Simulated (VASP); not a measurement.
# ZrO2: the band gap up a ladder of functionals, part 2 of 2

Aim: the band gap of ZrO2 at many levels of theory on one cell, with the cost of each. The start is a cell from a database of measured crystal structures.

VASP 6.6.1, plane waves and PAW; the level of theory is named at each step.

So far, least gap on mesh and path (eV): step 2 (bands, level LDA, k 3×3×3) 3.58; step 3 (bands, level PBE, k 3×3×3) 3.70; step 4 (bands, level r2SCAN, k 3×3×3) 4.19; step 5 (bands, level TB-mBJ, k 3×3×3) 4.67.

**6. Bands with AM05, k 3×3×3**

This step: AM05; plane waves and PAW (Zr_sv, O) (VASP 6.6.1).

AM05 is built from the electron gas and the surface model, and does well on lattice constants.

File INCAR:

```
SYSTEM = ZrO2
PREC = Accurate
ENCUT = 520
EDIFF = 1E-06
NELM = 100
ISMEAR = 0
SIGMA = 0.02
LREAL = .FALSE.
ALGO = Normal
GGA = AM
NBANDS = 76
LASPH = .TRUE.
LORBIT = 11
LWAVE = .FALSE.
LCHARG = .FALSE.
KPAR = 2
NCORE = 4
```

File POSCAR:

```
ZrO2
1.0
    5.1462000000      0.0000000000      0.0000000000
    0.0000000000      5.2082000000      0.0000000000
   -0.8543355407      0.0000000000      5.2463940982
Zr O
4 8
Direct
    0.2754000000      0.0395000000      0.2083000000
    0.7246000000      0.5395000000      0.2917000000
    0.7246000000      0.9605000000      0.7917000000
    0.2754000000      0.4605000000      0.7083000000
    0.0700000000      0.3317000000      0.3447000000
    0.9300000000      0.8317000000      0.1553000000
    0.9300000000      0.6683000000      0.6553000000
    0.0700000000      0.1683000000      0.8447000000
    0.4496000000      0.7569000000      0.4792000000
    0.5504000000      0.2569000000      0.0208000000
    0.5504000000      0.2431000000      0.5208000000
    0.4496000000      0.7431000000      0.9792000000
```

File KPOINTS:

```
Automatic mesh
0
Gamma
3 3 3
0 0 0
```

File KPOINTS_OPT:

```
Line mode
12
Line-mode
Reciprocal
  0.00000000   0.00000000   0.00000000 GAMMA
  0.00000000   0.00000000   0.50000000 Y

  0.00000000   0.00000000   0.50000000 Y
 -0.43339257   0.00000000   0.57194875 H

 -0.43339257   0.00000000   0.57194875 H
 -0.50000000   0.00000000   0.50000000 C

 -0.50000000   0.00000000   0.50000000 C
 -0.50000000   0.50000000   0.50000000 E

 -0.50000000   0.50000000   0.50000000 E
 -0.56660743   0.50000000   0.42805125 M1

 -0.56660743   0.50000000   0.42805125 M1
 -0.50000000   0.50000000   0.00000000 A

 -0.50000000   0.50000000   0.00000000 A
 -0.50000000   0.00000000   0.00000000 X

 -0.50000000   0.00000000   0.00000000 X
 -0.56660743   0.00000000   0.42805125 H1

 -0.43339257   0.50000000   0.57194875 M
  0.00000000   0.50000000   0.50000000 D

  0.00000000   0.50000000   0.50000000 D
  0.00000000   0.50000000   0.00000000 Z

  0.00000000   0.00000000   0.50000000 Y
  0.00000000   0.50000000   0.50000000 D
```

Potentials, in the order of the species: Zr_sv and O (PBE family, release 64).

Command:

```
> mpirun -np 8 vasp_std
```

Wall time 1.9 min (8 MPI ranks of AMD EPYC 9R14 (Zen 4), shared host); peak memory 1.5 GiB; 13 min of CPU time.

Electronic bands along the path, in eV, zero at the valence-band top; v1 is the highest filled band, c1 the lowest empty one:

| point | v4 | v3 | v2 | v1 | c1 | c2 | c3 | c4 |
| --- | --- | --- | --- | --- | --- | --- | --- | --- |
| Γ | -0.59 | -0.48 | -0.18 | 0.00 | 4.01 | 4.35 | 4.66 | 4.93 |
| 0.45 of the way | -0.65 | -0.52 | -0.33 | -0.20 | 4.08 | 4.36 | 4.45 | 4.84 |
| Y | -0.71 | -0.71 | -0.45 | -0.45 | 4.27 | 4.27 | 4.51 | 4.51 |
| 0.45 of the way | -0.79 | -0.68 | -0.49 | -0.35 | 4.00 | 4.16 | 4.61 | 4.66 |
| H | -0.96 | -0.72 | -0.59 | -0.32 | 3.79 | 3.95 | 4.82 | 4.90 |
| 0.45 of the way | -0.95 | -0.79 | -0.55 | -0.38 | 3.82 | 3.91 | 4.86 | 4.90 |
| C | -0.89 | -0.89 | -0.46 | -0.46 | 3.86 | 3.86 | 4.88 | 4.88 |
| 0.45 of the way | -0.76 | -0.76 | -0.60 | -0.60 | 3.92 | 3.92 | 4.81 | 4.81 |
| E | -1.00 | -1.00 | -0.68 | -0.68 | 4.11 | 4.11 | 4.63 | 4.63 |
| 0.45 of the way | -0.99 | -0.99 | -0.68 | -0.68 | 4.12 | 4.12 | 4.64 | 4.64 |
| M1 | -0.98 | -0.98 | -0.67 | -0.67 | 4.13 | 4.13 | 4.66 | 4.66 |
| 0.45 of the way | -1.00 | -1.00 | -0.66 | -0.66 | 4.23 | 4.23 | 4.63 | 4.63 |
| A | -0.88 | -0.88 | -0.55 | -0.55 | 4.31 | 4.31 | 4.62 | 4.62 |
| 0.45 of the way | -0.91 | -0.62 | -0.60 | -0.39 | 4.00 | 4.18 | 4.68 | 4.89 |
| X | -0.65 | -0.55 | -0.42 | -0.08 | 3.65 | 4.55 | 4.60 | 4.76 |
| 0.45 of the way | -0.81 | -0.75 | -0.47 | -0.05 | 3.67 | 4.33 | 4.64 | 4.81 |
| H1 | -0.96 | -0.72 | -0.59 | -0.32 | 3.79 | 3.95 | 4.82 | 4.90 |
| jump to M | -0.98 | -0.98 | -0.67 | -0.67 | 4.13 | 4.13 | 4.66 | 4.66 |
| 0.45 of the way | -0.92 | -0.92 | -0.61 | -0.61 | 4.16 | 4.16 | 4.75 | 4.75 |
| D | -0.89 | -0.89 | -0.62 | -0.62 | 4.37 | 4.37 | 4.51 | 4.51 |
| 0.45 of the way | -0.78 | -0.78 | -0.52 | -0.52 | 4.45 | 4.45 | 4.67 | 4.67 |
| Z | -0.81 | -0.81 | -0.40 | -0.40 | 4.54 | 4.54 | 4.88 | 4.88 |
| jump to Y | -0.71 | -0.71 | -0.45 | -0.45 | 4.27 | 4.27 | 4.51 | 4.51 |
| 0.55 of the way | -0.74 | -0.74 | -0.59 | -0.59 | 4.29 | 4.29 | 4.63 | 4.63 |
| D | -0.89 | -0.89 | -0.62 | -0.62 | 4.37 | 4.37 | 4.51 | 4.51 |

Of the projections kept (Zr, O), the largest for each band there; the rest of the weight can lie on other orbitals:

| point | v4 | v3 | v2 | v1 | c1 | c2 | c3 | c4 |
| --- | --- | --- | --- | --- | --- | --- | --- | --- |
| Γ | O 0.92 | O 0.94 | O 0.96 | O 1.00 | Zr 0.96 | Zr 0.98 | Zr 0.88 | Zr 0.91 |
| Y | O 0.92 | O 0.92 | O 0.95 | O 0.95 | Zr 0.84 | Zr 0.84 | Zr 0.95 | Zr 0.95 |
| H | O 0.91 | O 0.96 | O 0.92 | O 0.96 | Zr 0.88 | Zr 0.90 | Zr 0.84 | Zr 0.85 |
| C | O 0.93 | O 0.93 | O 0.95 | O 0.95 | Zr 0.89 | Zr 0.89 | Zr 0.84 | Zr 0.84 |
| E | O 0.88 | O 0.88 | O 0.93 | O 0.93 | Zr 0.84 | Zr 0.84 | Zr 0.92 | Zr 0.92 |
| M1 | O 0.89 | O 0.89 | O 0.93 | O 0.93 | Zr 0.84 | Zr 0.84 | Zr 0.92 | Zr 0.92 |

The gap is 3.65 eV, indirect, from Γ to X. Against LDA that is +0.07 eV; the cost is about the same.

**7. Bands with LAK, k 3×3×3**

This step: LAK; plane waves and PAW (Zr_sv, O) (VASP 6.6.1).

LAK is a meta-GGA built to open gaps without exact exchange.

INCAR, as its differences from that of step 6:

```diff
@@ -9,5 +9,5 @@
 ALGO = Normal
-GGA = AM
+METAGGA = LAK
+LASPH = .TRUE.
 NBANDS = 76
-LASPH = .TRUE.
 LORBIT = 11
```

POSCAR is that of step 6.

KPOINTS is that of step 6.

KPOINTS_OPT is that of step 6.

Command:

```
> mpirun -np 8 vasp_std
```

The job ended after 5.3 min (8 MPI ranks; peak memory 1.6 GiB; 38 min of CPU time).

At this level the cell is under a pressure of 7.9 GPa, so at these settings it is away from equilibrium.

Electronic bands along the path, in eV, zero at the valence-band top; v1 is the highest filled band, c1 the lowest empty one:

| point | v4 | v3 | v2 | v1 | c1 | c2 | c3 | c4 |
| --- | --- | --- | --- | --- | --- | --- | --- | --- |
| Γ | -0.62 | -0.51 | -0.22 | 0.00 | 4.62 | 5.02 | 5.27 | 5.57 |
| 0.45 of the way | -0.64 | -0.56 | -0.36 | -0.19 | 4.67 | 5.03 | 5.06 | 5.48 |
| Y | -0.75 | -0.75 | -0.45 | -0.45 | 4.85 | 4.85 | 5.17 | 5.17 |
| 0.45 of the way | -0.82 | -0.70 | -0.48 | -0.37 | 4.61 | 4.79 | 5.22 | 5.31 |
| H | -0.98 | -0.72 | -0.60 | -0.32 | 4.42 | 4.59 | 5.46 | 5.55 |
| 0.45 of the way | -0.97 | -0.80 | -0.55 | -0.38 | 4.45 | 4.55 | 5.49 | 5.54 |
| C | -0.91 | -0.91 | -0.47 | -0.47 | 4.50 | 4.50 | 5.53 | 5.53 |
| 0.45 of the way | -0.78 | -0.78 | -0.60 | -0.60 | 4.56 | 4.56 | 5.44 | 5.44 |
| E | -1.01 | -1.01 | -0.70 | -0.70 | 4.74 | 4.74 | 5.28 | 5.28 |
| 0.45 of the way | -1.01 | -1.01 | -0.69 | -0.69 | 4.74 | 4.74 | 5.29 | 5.29 |
| M1 | -1.00 | -1.00 | -0.68 | -0.68 | 4.75 | 4.75 | 5.30 | 5.30 |
| 0.45 of the way | -1.01 | -1.01 | -0.67 | -0.67 | 4.86 | 4.86 | 5.27 | 5.27 |
| A | -0.91 | -0.91 | -0.56 | -0.56 | 4.94 | 4.94 | 5.25 | 5.25 |
| 0.45 of the way | -0.92 | -0.65 | -0.62 | -0.38 | 4.64 | 4.84 | 5.31 | 5.52 |
| X | -0.69 | -0.56 | -0.44 | -0.07 | 4.32 | 5.20 | 5.25 | 5.42 |
| 0.45 of the way | -0.83 | -0.77 | -0.48 | -0.05 | 4.33 | 4.98 | 5.29 | 5.46 |
| H1 | -0.98 | -0.72 | -0.60 | -0.32 | 4.42 | 4.59 | 5.46 | 5.55 |
| jump to M | -1.00 | -1.00 | -0.68 | -0.68 | 4.75 | 4.75 | 5.30 | 5.30 |
| 0.45 of the way | -0.95 | -0.95 | -0.63 | -0.63 | 4.79 | 4.79 | 5.36 | 5.36 |
| D | -0.90 | -0.90 | -0.65 | -0.65 | 4.99 | 4.99 | 5.12 | 5.12 |
| 0.45 of the way | -0.81 | -0.81 | -0.54 | -0.54 | 5.07 | 5.07 | 5.28 | 5.28 |
| Z | -0.81 | -0.81 | -0.43 | -0.43 | 5.18 | 5.18 | 5.51 | 5.51 |
| jump to Y | -0.75 | -0.75 | -0.45 | -0.45 | 4.85 | 4.85 | 5.17 | 5.17 |
| 0.55 of the way | -0.76 | -0.76 | -0.60 | -0.60 | 4.89 | 4.89 | 5.27 | 5.27 |
| D | -0.90 | -0.90 | -0.65 | -0.65 | 4.99 | 4.99 | 5.12 | 5.12 |

Of the projections kept (Zr, O), the largest for each band there; the rest of the weight can lie on other orbitals:

| point | v4 | v3 | v2 | v1 | c1 | c2 | c3 | c4 |
| --- | --- | --- | --- | --- | --- | --- | --- | --- |
| Γ | O 0.93 | O 0.95 | O 0.96 | O 1.00 | Zr 0.96 | Zr 0.99 | Zr 0.89 | Zr 0.93 |
| Y | O 0.93 | O 0.93 | O 0.96 | O 0.96 | Zr 0.86 | Zr 0.86 | Zr 0.95 | Zr 0.95 |
| H | O 0.91 | O 0.96 | O 0.93 | O 0.97 | Zr 0.90 | Zr 0.91 | Zr 0.86 | Zr 0.86 |
| C | O 0.94 | O 0.94 | O 0.95 | O 0.95 | Zr 0.91 | Zr 0.91 | Zr 0.85 | Zr 0.85 |
| E | O 0.89 | O 0.89 | O 0.94 | O 0.94 | Zr 0.87 | Zr 0.87 | Zr 0.93 | Zr 0.93 |
| M1 | O 0.90 | O 0.90 | O 0.94 | O 0.94 | Zr 0.87 | Zr 0.87 | Zr 0.93 | Zr 0.93 |

The gap is 4.32 eV, indirect, from Γ to X. Against LDA that is +0.74 eV; this run took 3.2 times the core time.

**8. Starting orbitals for the hybrid**

This step: PBE; plane waves and PAW (Zr_sv, O) (VASP 6.6.1).

A hybrid converges badly from random orbitals, so a cheap semilocal run writes a WAVECAR on the same mesh first.

File INCAR:

```
SYSTEM = ZrO2
PREC = Accurate
ENCUT = 520
EDIFF = 1E-05
NELM = 100
ISMEAR = 0
SIGMA = 0.02
LREAL = .FALSE.
ALGO = Normal
GGA = PE
NBANDS = 60
LASPH = .TRUE.
LORBIT = 11
LWAVE = .TRUE.
LCHARG = .FALSE.
KPAR = 2
NCORE = 4
```

POSCAR is that of step 7.

KPOINTS is that of step 7.

Command:

```
> mpirun -np 8 vasp_std
```

It took 14 s on 8 MPI ranks; peak memory 1.1 GiB.

The gap is read on the k-mesh alone, so it is an upper bound where the band edges lie off the mesh.

A gap read on the k-mesh alone can miss the band edges.

Numbers from this step:

| Quantity | Value |
| --- | --- |
| electronic steps | 14 |
| bands | 60 |
| free energy (TOTEN) | -115.0437 eV |
| Fermi energy | 6.025 eV |
| pressure | 5.609 GPa |
| conduction bottom at k | 0.3333, 0, 0.3333 |
| least direct gap at k | 0.3333, 0, 0 |
| gap on the k-mesh | 3.812 eV |
| least direct gap on the k-mesh | 3.898 eV |

Force by atom:

| atom | x (eV/Å) | y (eV/Å) | z (eV/Å) | size |
| --- | --- | --- | --- | --- |
| Zr1 | 0.197 | 0.080 | 0.153 | 0.262 |
| Zr2 | -0.197 | 0.080 | -0.153 | 0.262 |
| Zr3 | -0.197 | -0.080 | -0.153 | 0.262 |
| Zr4 | 0.197 | -0.080 | 0.153 | 0.262 |
| O5 | -0.114 | 0.061 | -0.048 | 0.138 |
| O6 | 0.114 | 0.061 | 0.048 | 0.138 |
| O7 | 0.114 | -0.061 | 0.048 | 0.138 |
| O8 | -0.114 | -0.061 | -0.048 | 0.138 |
| O9 | -0.071 | 0.039 | -0.021 | 0.084 |
| O10 | 0.071 | 0.039 | 0.021 | 0.084 |
| O11 | 0.071 | -0.039 | 0.021 | 0.084 |
| O12 | -0.071 | -0.039 | -0.021 | 0.084 |

**9. Bands with HSE06, k 3×3×3**

This step: HSE06; plane waves and PAW (Zr_sv, O) (VASP 6.6.1).

HSE06 mixes in a quarter of exact exchange at short range, at far higher cost; in semiconductors this cures much of the gap error, while metals seldom gain.

File INCAR:

```
SYSTEM = ZrO2
PREC = Accurate
ENCUT = 520
EDIFF = 1E-06
NELM = 100
ISMEAR = 0
SIGMA = 0.02
LREAL = .FALSE.
ALGO = Normal
LHFCALC = .TRUE.
AEXX = 0.25
GGA = PE
HFSCREEN = 0.2
LASPH = .TRUE.
NBANDS = 60
PRECFOCK = Fast
LORBIT = 11
LWAVE = .FALSE.
LCHARG = .FALSE.
KPAR = 2
```

POSCAR is that of step 8.

KPOINTS is that of step 8.

KPOINTS_OPT, as its differences from that of step 7:

```diff
@@ -1,3 +1,3 @@
 Line mode
-12
+6
 Line-mode
```

The run starts from files that an earlier step left in the folder.

Command:

```
> mpirun -np 8 vasp_std
```

Run time: 1.5 h. Hardware: 8 MPI ranks.

The run was cut off at its time limit.

More ranks or a longer limit would be the way on.

**10. Bands with PBE + SOC**

This step: PBE, spin-orbit coupling; plane waves and PAW (Zr_sv, O) (VASP 6.6.1).

Spin-orbit coupling needs spinors and the noncollinear program, where each band holds one electron.

File INCAR:

```
SYSTEM = ZrO2
PREC = Accurate
ENCUT = 520
EDIFF = 1E-06
NELM = 100
ISMEAR = 0
SIGMA = 0.02
LREAL = .FALSE.
ALGO = Normal
GGA = PE
LNONCOLLINEAR = .TRUE.
MAGMOM = 0 0 0 0 0 0 0 0 0 0 0 0 0 0 0 0 0 0 0 0 0 0 0 0 0 0 0 0 0 0 0 0 0 0 0 0
NBANDS = 120
GGA_COMPAT = .FALSE.
LASPH = .TRUE.
LSORBIT = .TRUE.
LMAXMIX = 4
LORBIT = 11
LWAVE = .FALSE.
LCHARG = .FALSE.
KPAR = 8
```

POSCAR is that of step 9.

File KPOINTS:

```
Automatic mesh
0
Gamma
4 4 4
0 0 0
```

KPOINTS_OPT, as its differences from that of step 9:

```diff
@@ -1,3 +1,3 @@
 Line mode
-6
+12
 Line-mode
```

Command:

```
> mpirun -np 8 vasp_ncl
```

Elapsed: 11 min, on 8 MPI ranks; peak memory 11 GiB; 79 min of CPU time.

The electronic bands at the labelled points (eV, zero at the valence-band top; v1 is the highest filled band, c1 the lowest empty one):

| point | v4 | v3 | v2 | v1 | c1 | c2 | c3 | c4 |
| --- | --- | --- | --- | --- | --- | --- | --- | --- |
| Γ | -0.18 | -0.18 | 0.00 | 0.00 | 4.05 | 4.05 | 4.39 | 4.39 |
| 0.45 of the way | -0.33 | -0.33 | -0.19 | -0.19 | 4.11 | 4.11 | 4.41 | 4.41 |
| Y | -0.44 | -0.44 | -0.44 | -0.44 | 4.30 | 4.30 | 4.30 | 4.30 |
| 0.45 of the way | -0.49 | -0.49 | -0.35 | -0.35 | 4.04 | 4.04 | 4.20 | 4.20 |
| H | -0.58 | -0.58 | -0.32 | -0.32 | 3.83 | 3.83 | 4.00 | 4.00 |
| 0.45 of the way | -0.54 | -0.54 | -0.38 | -0.38 | 3.86 | 3.86 | 3.95 | 3.95 |
| C | -0.46 | -0.46 | -0.46 | -0.46 | 3.90 | 3.90 | 3.90 | 3.90 |
| 0.45 of the way | -0.59 | -0.59 | -0.59 | -0.59 | 3.96 | 3.96 | 3.96 | 3.96 |
| E | -0.69 | -0.69 | -0.66 | -0.66 | 4.15 | 4.15 | 4.16 | 4.16 |
| 0.45 of the way | -0.68 | -0.68 | -0.66 | -0.66 | 4.15 | 4.15 | 4.16 | 4.16 |
| M1 | -0.67 | -0.67 | -0.65 | -0.65 | 4.16 | 4.16 | 4.17 | 4.17 |
| 0.45 of the way | -0.66 | -0.66 | -0.65 | -0.65 | 4.26 | 4.26 | 4.27 | 4.27 |
| A | -0.54 | -0.54 | -0.54 | -0.54 | 4.35 | 4.35 | 4.35 | 4.35 |
| 0.45 of the way | -0.60 | -0.60 | -0.38 | -0.38 | 4.04 | 4.04 | 4.22 | 4.22 |
| X | -0.42 | -0.42 | -0.08 | -0.08 | 3.70 | 3.70 | 4.59 | 4.59 |
| 0.45 of the way | -0.46 | -0.46 | -0.05 | -0.05 | 3.72 | 3.72 | 4.37 | 4.37 |
| H1 | -0.58 | -0.58 | -0.32 | -0.32 | 3.83 | 3.83 | 4.00 | 4.00 |
| jump to M | -0.67 | -0.67 | -0.65 | -0.65 | 4.16 | 4.16 | 4.17 | 4.17 |
| 0.45 of the way | -0.61 | -0.61 | -0.59 | -0.59 | 4.19 | 4.19 | 4.20 | 4.20 |
| D | -0.63 | -0.63 | -0.60 | -0.60 | 4.39 | 4.39 | 4.41 | 4.41 |
| 0.45 of the way | -0.52 | -0.52 | -0.51 | -0.51 | 4.48 | 4.48 | 4.49 | 4.49 |
| Z | -0.40 | -0.40 | -0.40 | -0.40 | 4.58 | 4.58 | 4.58 | 4.58 |
| jump to Y | -0.44 | -0.44 | -0.44 | -0.44 | 4.30 | 4.30 | 4.30 | 4.30 |
| 0.55 of the way | -0.58 | -0.58 | -0.58 | -0.58 | 4.31 | 4.31 | 4.33 | 4.33 |
| D | -0.63 | -0.63 | -0.60 | -0.60 | 4.39 | 4.39 | 4.41 | 4.41 |

Of the projections kept (Zr, O), the largest for each band there; the rest of the weight can lie on other orbitals:

| point | v4 | v3 | v2 | v1 | c1 | c2 | c3 | c4 |
| --- | --- | --- | --- | --- | --- | --- | --- | --- |
| Γ | O 0.96 | O 0.96 | O 1.00 | O 1.00 | Zr 0.96 | Zr 0.96 | Zr 0.98 | Zr 0.98 |
| Y | O 0.95 | O 0.95 | O 0.96 | O 0.96 | Zr 0.85 | Zr 0.85 | Zr 0.85 | Zr 0.85 |
| H | O 0.92 | O 0.92 | O 0.96 | O 0.96 | Zr 0.88 | Zr 0.88 | Zr 0.90 | Zr 0.90 |
| C | O 0.95 | O 0.95 | O 0.95 | O 0.95 | Zr 0.89 | Zr 0.89 | Zr 0.89 | Zr 0.89 |
| E | O 0.93 | O 0.93 | O 0.93 | O 0.93 | Zr 0.85 | Zr 0.85 | Zr 0.85 | Zr 0.85 |
| M1 | O 0.93 | O 0.93 | O 0.93 | O 0.93 | Zr 0.84 | Zr 0.84 | Zr 0.85 | Zr 0.85 |

The gap is 3.70 eV, indirect, from Γ to X. That is the gap of PBE again, on another mesh; this run took 6.6 times the core time.

**11. The ladder as a table**

This step: ladder of functionals on one cell; plane waves and PAW (VASP 6.6.1).

No new run; the numbers come from the runs before.

A gap of 0 means none; cost is the wall time of each run, as given at its step, times its ranks, without the set-up around it. Results by level, by row:

| level | gap (eV) | least direct gap (eV) | pressure (GPa) | cost (core minutes) |
| --- | --- | --- | --- | --- |
| LDA | 3.58 | 3.633 | -5.59 | 13.2 |
| PBE | 3.7 | 3.751 | 5.62 | 13.6 |
| r2SCAN | 4.188 | 4.236 | 2.16 | 37.9 |
| TB-mBJ | 4.672 | 4.721 | - | 23.1 |
| AM05 | 3.649 | 3.702 | -0.84 | 15.1 |
| LAK | 4.32 | 4.365 | 7.89 | 42.7 |
| PBE + SOC | 3.698 | 3.75 | 5.62 | 89.5 |

**12. What came out**

* gap, LDA: 3.58 eV
* gap, PBE: 3.70 eV
* gap, r2SCAN: 4.19 eV
* gap, TB-mBJ: 4.67 eV
* gap, AM05: 3.65 eV
* gap, LAK: 4.32 eV
* gap, PBE + SOC: 3.70 eV

**Reading.** For ZrO2, without spin-orbit coupling, the functional decides between a gap of 3.58 eV (LDA) and 4.67 eV (TB-mBJ), while across these levels the cost spans a factor of 3.2. Spin-orbit coupling changes the PBE gap by -0.00 eV (the two runs use different meshes). All levels use one geometry, and one mesh but for spin-orbit runs, kept coarse to afford the hybrids, so no gap here is fully converged. Costs come from a shared host. Not obtained: HSE06, because the run hit its time limit. These are single-particle gaps of a static lattice, without excitons or temperature.

[Lines on the potential files, build, host, timing and source positions are cut from VASP's logs without a mark.]

[Logs are printed without paths, hosts, clocks, repeated set-up lines and the standing remarks that a program may print on its own settings, such as how far it seeks lower states.]

[Hosts, paths, dates, database ids (printed as entryN), source tags and the programs' standing remarks are cut or masked in the printed files.]

[A measured line is paired with the nearest computed mode of its activity, which favours agreement.]

[In band tables of VASP the shares of atoms and orbitals are scaled to a sum of 1 inside the atoms' spheres.]
